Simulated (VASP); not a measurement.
# SrMg (Pm-3m) in VASP: further runs, part 2 of 2

VASP 6.6.1. The steps go on from the part before.

### 5 Single point, PBEsol+D3(BJ)

This run uses another cell than the first one, of 36.79 Å³/atom, 1.064 times its volume.

Contents of INCAR:

```
SYSTEM = SrMg
PREC = Accurate
ENCUT = 520
EDIFF = 1E-7
ISMEAR = -1
SIGMA = 0.1
LREAL = .FALSE.
LASPH = .TRUE.
NELM = 60
ALGO = Normal
ISIF = 2
LWAVE = .FALSE.
LCHARG = .TRUE.
GGA = PS
IVDW = 12
LELF = .TRUE.
LVHAR = .TRUE.
NBANDS = 13
```

Contents of KPOINTS:

```
regular mesh
0
G
  7 7 7
  0 0 0
```

Contents of POSCAR:

```
SrMg
1.0
    4.1903180000      0.0000000000      0.0000000000
    0.0000000000      4.1903180000      0.0000000000
    0.0000000000      0.0000000000      4.1903180000
Sr Mg
1 1
Direct
    0.5000000000      0.5000000000      0.5000000000
    0.0000000000      0.0000000000      0.0000000000
```

Potentials or basis: VASP PAW PBE potentials, release 64 (Sr_sv, Mg).

The run is started by

```console
cat potpaw_PBE.64/Sr_sv/POTCAR potpaw_PBE.64/Mg/POTCAR > POTCAR
mpirun -np 1 vasp_std > vasp.out
```

OUTCAR:

```text
SYSTEM = SrMg
   PREC = Accurate
   ENCUT = 520
   EDIFF = 1E-7
   ISMEAR = -1
   LREAL = .FALSE.
   LASPH = .TRUE.
   NELM = 60
   ISIF = 2
   GGA = PS
   IVDW = 12
 IVDW          = 12

 ion  position               nearest neighbor table
   1  0.500  0.500  0.500-   2 3.63   2 3.63   2 3.63   2 3.63   2 3.63   2 3.63   2 3.63   2 3.63

   2  0.000  0.000  0.000-   1 3.63   1 3.63   1 3.63   1 3.63   1 3.63   1 3.63   1 3.63   1 3.63

  LATTYP: Found a simple cubic cell.
 ALAT       =     4.1903180000

  Lattice vectors:

 A1 = (   4.1903180000,   0.0000000000,   0.0000000000)
 A2 = (   0.0000000000,   4.1903180000,   0.0000000000)
 A3 = (   0.0000000000,   0.0000000000,   4.1903180000)

Analysis of symmetry for initial positions (statically):
=====================================================================
 Subroutine PRICEL returns:
 Original cell was already a primitive cell.

 Routine SETGRP: Setting up the symmetry group for a
 simple cubic supercell.

 Subroutine GETGRP returns: Found 48 space group operations
 (whereof 48 operations were pure point group operations)
 out of a pool of 48 trial point group operations.

The static configuration has the point symmetry O_h .

Analysis of symmetry for dynamics (positions and initial velocities):
=====================================================================
 Subroutine PRICEL returns:
 Original cell was already a primitive cell.

 Routine SETGRP: Setting up the symmetry group for a
 simple cubic supercell.

 Subroutine GETGRP returns: Found 48 space group operations
 (whereof 48 operations were pure point group operations)
 out of a pool of 48 trial point group operations.

The dynamic configuration has the point symmetry O_h .

 Subroutine INISYM returns: Found 48 space group operations
 (whereof 48 operations are pure point group operations),
 and found     1 'primitive' translations

----------------------------------------------------------------------------------------

                                     Primitive cell

  volume of cell :      73.5768

  direct lattice vectors                    reciprocal lattice vectors
     4.190318000  0.000000000  0.000000000     0.238645372  0.000000000  0.000000000
     0.000000000  4.190318000  0.000000000     0.000000000  0.238645372  0.000000000
     0.000000000  0.000000000  4.190318000     0.000000000  0.000000000  0.238645372

  length of vectors
     4.190318000  4.190318000  4.190318000     0.238645372  0.238645372  0.238645372

  position of ions in fractional coordinates (direct lattice)
     0.500000000  0.500000000  0.500000000
     0.000000000  0.000000000  0.000000000

  ion indices of the primitive-cell ions
   primitive index   ion index
                 1           1
                 2           2

----------------------------------------------------------------------------------------

 KPOINTS: regular mesh

Automatic generation of k-mesh.
 Grid dimensions read from file:
 generate k-points for:    7    7    7

 Generating k-lattice:

  Cartesian coordinates                     Fractional coordinates (reciprocal lattice)
     0.034092196  0.000000000  0.000000000     0.142857143  0.000000000  0.000000000
     0.000000000  0.034092196  0.000000000     0.000000000  0.142857143  0.000000000
     0.000000000  0.000000000  0.034092196     0.000000000  0.000000000  0.142857143

  Length of vectors
     0.034092196  0.034092196  0.034092196

[... 33 lines left out ...]
   dimension x,y,z NGX =    32 NGY =   32 NGZ =   32
   dimension x,y,z NGXF=    64 NGYF=   64 NGZF=   64
   ions per type =               1   1
   NGX,Y,Z   is equivalent  to a cutoff of  12.70, 12.70, 12.70 a.u.
   NGXF,Y,Z  is equivalent  to a cutoff of  25.39, 25.39, 25.39 a.u.
 SYSTEM =  SrMg
   PREC   = accura    normal or accurate (medium, high low for compatibility)
   ISTART =      0    job   : 0-new  1-cont  2-samecut
   ICHARG =      2    charge: 1-file 2-atom 10-const
   ISPIN  =      1    spin polarized calculation?
   LNONCOLLINEAR =      F non collinear calculations
   LSORBIT =      F    spin-orbit coupling
   LASPH  =      T    aspherical Exc in radial PAW
   ENCUT  =  520.0 eV  38.22 Ry    6.18 a.u.   7.79  7.79  7.79*2*pi/ulx,y,z
   NELM   =     60;   NELMIN=  2; NELMDL= -5     # of ELM steps
   EDIFF  = 0.1E-06   stopping-criterion for ELM
   LREAL  =      F    real-space projection
   EDIFFG = 0.1E-05   stopping-criterion for IOM
   NSW    =      0    number of steps for IOM
   IBRION =     -1    ionic relax: 0-MD 1-quasi-New 2-CG
   NFREE  =      0    steps in history (QN), initial steepest desc. (CG)
   ISIF   =      2    stress and relaxation
   ISYM   =      2    0-nonsym 1-usesym 2-fastsym
   POTIM  = 0.5000    time-step for ionic-motion
   TEBEG  =    0.0;   TEEND  =   0.0 temperature during run
   PSTRESS=    0.0 pullay stress
   NELECT =      12.0000    total number of electrons
   NUPDOWN=      -1.0000    fix difference up-down
   EMIN   =  10.00;   EMAX   =-10.00  energy-range for DOS
   EFERMI =   0.00;   METHOD = LEGACY
   ISMEAR =    -1;   SIGMA  =   0.10  broadening in eV -4-tet -1-fermi 0-gaus
   EFERMI_NEDOS =   21; number of points for ismear=-14 and -15
   IALGO  =     38    algorithm
   IMIX   =      4    mixing-type and parameters
     AMIX     =   0.40;   BMIX     =  1.00
     AMIX_MAG =   1.60;   BMIX_MAG =  1.00
  volume/ion in A,a.u.               =      36.79       248.26
  Fermi-wavevector in a.u.,A,eV,Ry     =   0.894448  1.690261 10.885159  0.800037
  Thomas-Fermi vector in A             =   2.016654
   LORBIT       =      0    0 simple, 1 ext, 2 COOP (PROOUT), +10 PAW based schemes
   GGA     = PS    functional components
   LHFCALC =     F    Hartree Fock is set to
   AEXX    =    0.0000 exact exchange contribution
   IVDW    =    12    specifies the selected vdW correction
   LEPSILON=     F    determine dielectric tensor
   LRPA    =     F    only Hartree local field effects (RPA)
 non-spin polarized calculation
  energy-cutoff  :      520.00
  volume of cell :       73.58
 maximum number of plane-waves:      1999
 NGX is ok and might be reduce to    32
   NGX = 15   NGY = 15   NGZ = 15

 number of electron      12.0000000 magnetization

 Free energy of the ion-electron system (eV)
  ---------------------------------------------------
  ext. energy  EPLUGINS =         0.00000000
  ---------------------------------------------------
  free energy    TOTEN  =        -3.70030041 eV

  energy without entropy =       -3.64066025  energy(sigma->0) =       -3.67048033

 E-fermi :   1.7337     XC(G=0):  -7.9966

 val. band max:        1.6817716598   @ k =   0.4286   0.4286   0.1429
 cond. band min:       1.7559555845   @ k =   0.2857   0.2857   0.1429
 fundamental gap:      0.0741839246
 Fermi energy:         1.7336622996

 k-point     1 :       0.0000    0.0000    0.0000
  band No.  band energies     occupation
      1     -34.1266      2.00000
      2     -16.0990      2.00000
      3     -16.0990      2.00000
      4     -16.0990      2.00000
      5      -2.9941      2.00000
      6       2.6298      0.00026
      7       2.6298      0.00026
      8       5.4320      0.00000
      9       5.4320      0.00000
     10       5.4320      0.00000
     11       6.2784      0.00000
     12       6.2784      0.00000
     13       6.2784      0.00000
[... 290 lines left out ...]
  band No.  band energies     occupation
      1     -34.1085      2.00000
      2     -16.1993      2.00000
      3     -16.1984      2.00000
      4     -16.1984      2.00000
      5       0.7162      1.99992
      6       1.3609      1.95303
      7       1.3609      1.95303
      8       3.0138      0.00001
      9       4.3647      0.00000
     10       4.6970      0.00000
     11       4.6970      0.00000
     12       7.8438      0.00000
     13       7.8438      0.00000

------------------------ aborting loop because EDIFF is reached ----------------------------------------

 Edisp (eV)   -0.48809

 E8    (eV) :    -0.3532

  FORCE on cell =-STRESS in cart. coord.  units (eV):
  Direction    XX          YY          ZZ          XY          YZ          ZX
  --------------------------------------------------------------------------------------
  -------------------------------------------------------------------------------------
  Total      -0.84657    -0.84657    -0.84657     0.00000     0.00000     0.00000
  in kB     -18.43445   -18.43445   -18.43445     0.00000     0.00000     0.00000
  external pressure =      -18.43 kB  Pullay stress =        0.00 kB

 VOLUME and BASIS-vectors are now :
 -----------------------------------------------------------------------------
  energy-cutoff  :      520.00
  volume of cell :       73.58
      direct lattice vectors                 reciprocal lattice vectors
     4.190318000  0.000000000  0.000000000     0.238645372  0.000000000  0.000000000
     0.000000000  4.190318000  0.000000000     0.000000000  0.238645372  0.000000000
     0.000000000  0.000000000  4.190318000     0.000000000  0.000000000  0.238645372

 POSITION                                       TOTAL-FORCE (eV/Angst)
 -----------------------------------------------------------------------------------
      2.09516      2.09516      2.09516         0.000000      0.000000      0.000000
      0.00000      0.00000      0.00000         0.000000      0.000000      0.000000
 -----------------------------------------------------------------------------------
    total drift:                                0.000000     -0.000000     -0.000000

  FREE ENERGIE OF THE ION-ELECTRON SYSTEM (eV)
  ---------------------------------------------------
  free  energy   TOTEN  =        -4.1883951609 eV

  energy  without entropy=       -4.1287550000  energy(sigma->0) =       -4.15857508
```

Wall time 8.1 s (1 thread of Intel Xeon 6975P-C (Granite Rapids), shared host); peak memory 0.19 GiB.

What came out:

| Item | Value |
| --- | --- |
| Free energy | -4.1884 eV |
| Pressure | -1.8 GPa |
| Band gap on the k mesh | none (metal or under the smearing width) |
| Dispersion energy per atom | -0.244 eV |

Caveat: three body term missing; the PAW data sets were made with another functional, which shifts forces and pressure a little; pairwise dispersion overbinds metals, which lowers pressure and volume.

### 6 Single point, PBEsol+D3(BJ)

This run uses another cell than the first one, of 37.52 Å³/atom, 1.085 times its volume.

Contents of INCAR:

```
PREC = Accurate ; ENCUT = 520
EDIFF = 1E-7 ; ISMEAR = -1
SIGMA = 0.1 ; LREAL = False
LASPH = True ; NELM = 100
ALGO = Normal ; ISIF = 2
LWAVE = False ; LCHARG = True
GGA = PS ; IVDW = 12
LELF = True ; LVHAR = True
NBANDS = 13
```

Contents of KPOINTS:

```
regular mesh
0
Gamma
  7 7 7
```

Contents of POSCAR:

```
SrMg
1.0
    4.2180692591      0.0000000000      0.0000000000
    0.0000000000      4.2180692591      0.0000000000
    0.0000000000      0.0000000000      4.2180692591
Sr Mg
1 1
Direct
    0.5000000000      0.5000000000      0.5000000000
    0.0000000000      0.0000000000      0.0000000000
```

Potentials or basis: VASP PAW PBE potentials, release 64 (Sr_sv, Mg).

The run is started by

```console
cat potpaw_PBE.64/Sr_sv/POTCAR potpaw_PBE.64/Mg/POTCAR > POTCAR
mpirun -np 1 vasp_std > vasp.out
```

OUTCAR:

```text
PREC = Accurate
   ENCUT = 520
   EDIFF = 1E-7
   ISMEAR = -1
   LREAL = False
   LASPH = True
   NELM = 100
   ISIF = 2
   GGA = PS
   IVDW = 12
 IVDW          = 12

 ion  position               nearest neighbor table
   1  0.500  0.500  0.500-   2 3.65   2 3.65   2 3.65   2 3.65   2 3.65   2 3.65   2 3.65   2 3.65

   2  0.000  0.000  0.000-   1 3.65   1 3.65   1 3.65   1 3.65   1 3.65   1 3.65   1 3.65   1 3.65

  LATTYP: Found a simple cubic cell.
 ALAT       =     4.2180692591

  Lattice vectors:

 A1 = (   4.2180692591,   0.0000000000,   0.0000000000)
 A2 = (   0.0000000000,   4.2180692591,   0.0000000000)
 A3 = (   0.0000000000,   0.0000000000,   4.2180692591)

Analysis of symmetry for initial positions (statically):
=====================================================================
 Subroutine PRICEL returns:
 Original cell was already a primitive cell.

 Routine SETGRP: Setting up the symmetry group for a
 simple cubic supercell.

 Subroutine GETGRP returns: Found 48 space group operations
 (whereof 48 operations were pure point group operations)
 out of a pool of 48 trial point group operations.

[... 169 lines left out ...]
      3     -16.2197      2.00000
      4     -16.2197      2.00000
      5      -3.0248      2.00000
      6       2.5692      0.00022
      7       2.5692      0.00022
      8       5.2903      0.00000
      9       5.2903      0.00000
     10       5.2903      0.00000
     11       6.1437      0.00000
     12       6.1437      0.00000
     13       6.1437      0.00000
[... 290 lines left out ...]
  band No.  band energies     occupation
      1     -34.2320      2.00000
      2     -16.3133      2.00000
      3     -16.3125      2.00000
      4     -16.3125      2.00000
      5       0.6528      1.99991
      6       1.3076      1.94137
      7       1.3076      1.94137
      8       2.8871      0.00001
      9       4.2343      0.00000
     10       4.5652      0.00000
     11       4.5652      0.00000
     12       7.6696      0.00000
     13       7.6696      0.00000

------------------------ aborting loop because EDIFF is reached ----------------------------------------

 Edisp (eV)   -0.47815

 E8    (eV) :    -0.3459

  FORCE on cell =-STRESS in cart. coord.  units (eV):
  Direction    XX          YY          ZZ          XY          YZ          ZX
  --------------------------------------------------------------------------------------
  -------------------------------------------------------------------------------------
  Total      -1.00491    -1.00491    -1.00491    -0.00000    -0.00000     0.00000
  in kB     -21.45347   -21.45347   -21.45347    -0.00000    -0.00000     0.00000
  external pressure =      -21.45 kB  Pullay stress =        0.00 kB

 VOLUME and BASIS-vectors are now :
 -----------------------------------------------------------------------------
  energy-cutoff  :      520.00
  volume of cell :       75.05
      direct lattice vectors                 reciprocal lattice vectors
     4.218069259  0.000000000  0.000000000     0.237075292  0.000000000  0.000000000
     0.000000000  4.218069259  0.000000000     0.000000000  0.237075292  0.000000000
     0.000000000  0.000000000  4.218069259     0.000000000  0.000000000  0.237075292

 POSITION                                       TOTAL-FORCE (eV/Angst)
 -----------------------------------------------------------------------------------
      2.10903      2.10903      2.10903         0.000000      0.000000      0.000000
      0.00000      0.00000      0.00000         0.000000      0.000000      0.000000
 -----------------------------------------------------------------------------------
    total drift:                                0.000000     -0.000000     -0.000000

  FREE ENERGIE OF THE ION-ELECTRON SYSTEM (eV)
  ---------------------------------------------------
  free  energy   TOTEN  =        -4.1700856780 eV

  energy  without entropy=       -4.1100625892  energy(sigma->0) =       -4.14007413
```

stdout:

```text
POSCAR found type information on POSCAR SrMg
 POSCAR found :  2 types and       2 ions
 scaLAPACK will be used
 -----------------------------------------------------------------------------
|                                                                             |
|                                                                             |
|     You enforced a specific xc type in the INCAR file but a different       |
|     I HOPE YOU KNOW WHAT YOU ARE DOING!                                     |
|                                                                             |
 -----------------------------------------------------------------------------

 LDA part: xc-table for (Slater+PW92), standard interpolation
 POSCAR, INCAR and KPOINTS ok, starting setup
 FFT: planning ... GRIDC
 FFT: planning ... GRID_SOFT
 FFT: planning ... GRID
 WAVECAR not read
 entering main loop
```

Run time: 8.1 s. Hardware: 1 thread of Intel Xeon 6975P-C (Granite Rapids), shared host; peak memory 0.18 GiB.

What came out:

| Property | Result |
| --- | --- |
| Free energy | -4.1701 eV |
| Pressure | -2.1 GPa |
| Band gap on the k mesh | none (metal or under the smearing width) |
| Dispersion energy per atom | -0.239 eV |

Caveat: three body term missing; the PAW data sets were made with another functional, which shifts forces and pressure a little; pairwise dispersion overbinds metals, which lowers pressure and volume.

### 7 Overview

```tsv
cell	gap on the mesh (eV)	pressure (GPa)
Pm-3m, 34.58 Å³/atom	none	-0.7
Pm-3m, 35.32 Å³/atom	none	-1.1
Pm-3m, 36.05 Å³/atom	none	-1.5
Pm-3m, 36.79 Å³/atom	none	-1.8
Pm-3m, 37.52 Å³/atom	none	-2.1
```

Alike in all rows: task single point; level PBEsol+D3(BJ); potentials or basis VASP PAW PBE potentials, release 64 (Sr_sv, Mg); no spin polarisation; k mesh 7 × 7 × 7; cutoff (eV) 520; smearing fermi-dirac 0.1 eV.

Every run on the cell as given and a fine mesh finds a metal.

Caveats: three body term missing; the PAW data sets were made with another functional, which shifts forces and pressure a little; pairwise dispersion overbinds metals, which lowers pressure and volume.

Total energies depend on the potentials used, so only differences within one code and one set of settings carry meaning.
